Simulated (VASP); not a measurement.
# SiC (Moissanite 3C): energy above the fitted minimum against volume, fitted and tested on a withheld row

System: SiC (Moissanite 3C), 1 Si and 1 C in the cell, space group F-43m. From the study “A VASP study of SiC (Moissanite 3C) (PBE): structure first, properties next”.

Method: Birch-Murnaghan fit, PBE; plane waves and PAW (VASP 6.6.1). The other levels ran on the cell relaxed with PBE, and without spin-orbit coupling unless named. Semilocal functionals usually underestimate gaps. No search among competing phases was made, and a listed structure need not be the one stable at ambient conditions. All values are for a static lattice at zero temperature.

Computed values, one withheld:

| volume (Å³/atom) | energy above the fitted minimum (eV/atom) |
| --- | --- |
| 9.8693 | 0.02789 |
| 10.079 | 0.01202 |
| 10.289 | 0.00293 |
| 10.499 | 0.00000 |
| 10.709 | 0.00264 |
| 10.919 | ? |
| 11.129 | 0.02258 |

**Question.** Fit the rows given and predict the energy above the fitted minimum at volume = 10.919 Å³/atom.

**Law.** Energy against volume follows the Birch–Murnaghan form, which is a polynomial in the Eulerian strain: third order, a cubic in t = (V/10.499)^(−2/3) − 1. In symbols, E = c0 + c1 t + c2 t² + c3 t³, with energy above the fitted minimum in eV/atom.

**Fit.** Least squares on 6 rows gives c0 = -6.9103e-7, c1 = 0.0039427, c2 = 15.6506 and c3 = -0.124096.

| volume (Å³/atom) | t | computed | fit | computed − fit |
| --- | --- | --- | --- | --- |
| 9.8693 | 0.042096 | 0.02789 | 0.027890 | 0.000000 |
| 10.079 | 0.027591 | 0.01202 | 0.012020 | 0.000000 |
| 10.289 | 0.013561 | 0.00293 | 0.002931 | -0.000001 |
| 10.499 | 0 | 0.00000 | -0.000001 | 0.000001 |
| 10.709 | -0.013116 | 0.00264 | 0.002640 | 0.000000 |
| 11.129 | -0.038105 | 0.02258 | 0.022580 | 0.000000 |

The slope vanishes at t = -1.26e-4, so the minimum lies at V = 10.499 × (1 + t)^(−3/2) = 10.5 Å³/atom. There B = V d²E/dV² = (4/9)(1 + t)² (d²E/dt²) / V = 212 GPa.

**Prediction.** At volume = 10.919 Å³/atom, t = -0.025811, so the law predicts 0.010326 eV/atom. The computed value is 0.01032 eV/atom, within one unit of its last digit of the prediction. The row lies between fitted rows, so this is an interpolation. The miss is of the size of the rounding of the printed values.

Wall times in the study that this comes from, which may hold more runs than are used here (VASP, PBE, SiC, 2 atoms, cutoff 520 eV), all on 2 MPI ranks of AMD EPYC 7R43 (Zen 3), shared host:

| run | k-mesh | runs | wall time |
| --- | --- | --- | --- |
| cell relaxation | 9×9×9 | 2 | 5 to 9.4 s each |
| SCF | 9×9×9 | 6 | 4.6 to 5.8 s each |
| SCF and bands | 9×9×9 | 1 | 21 s |
| SCF and DOS | 13×13×13 | 1 | 16 s |
| DFPT phonons and dielectric response | 9×9×9 | 1 | 1.9 min |

[Hosts, paths, dates, database ids (printed as entryN), source tags and the programs' standing remarks are cut or masked in the printed files.]

[A measured line is paired with the nearest computed mode of its activity, which favours agreement.]

[In band tables of VASP the shares of atoms and orbitals are scaled to a sum of 1 inside the atoms' spheres.]
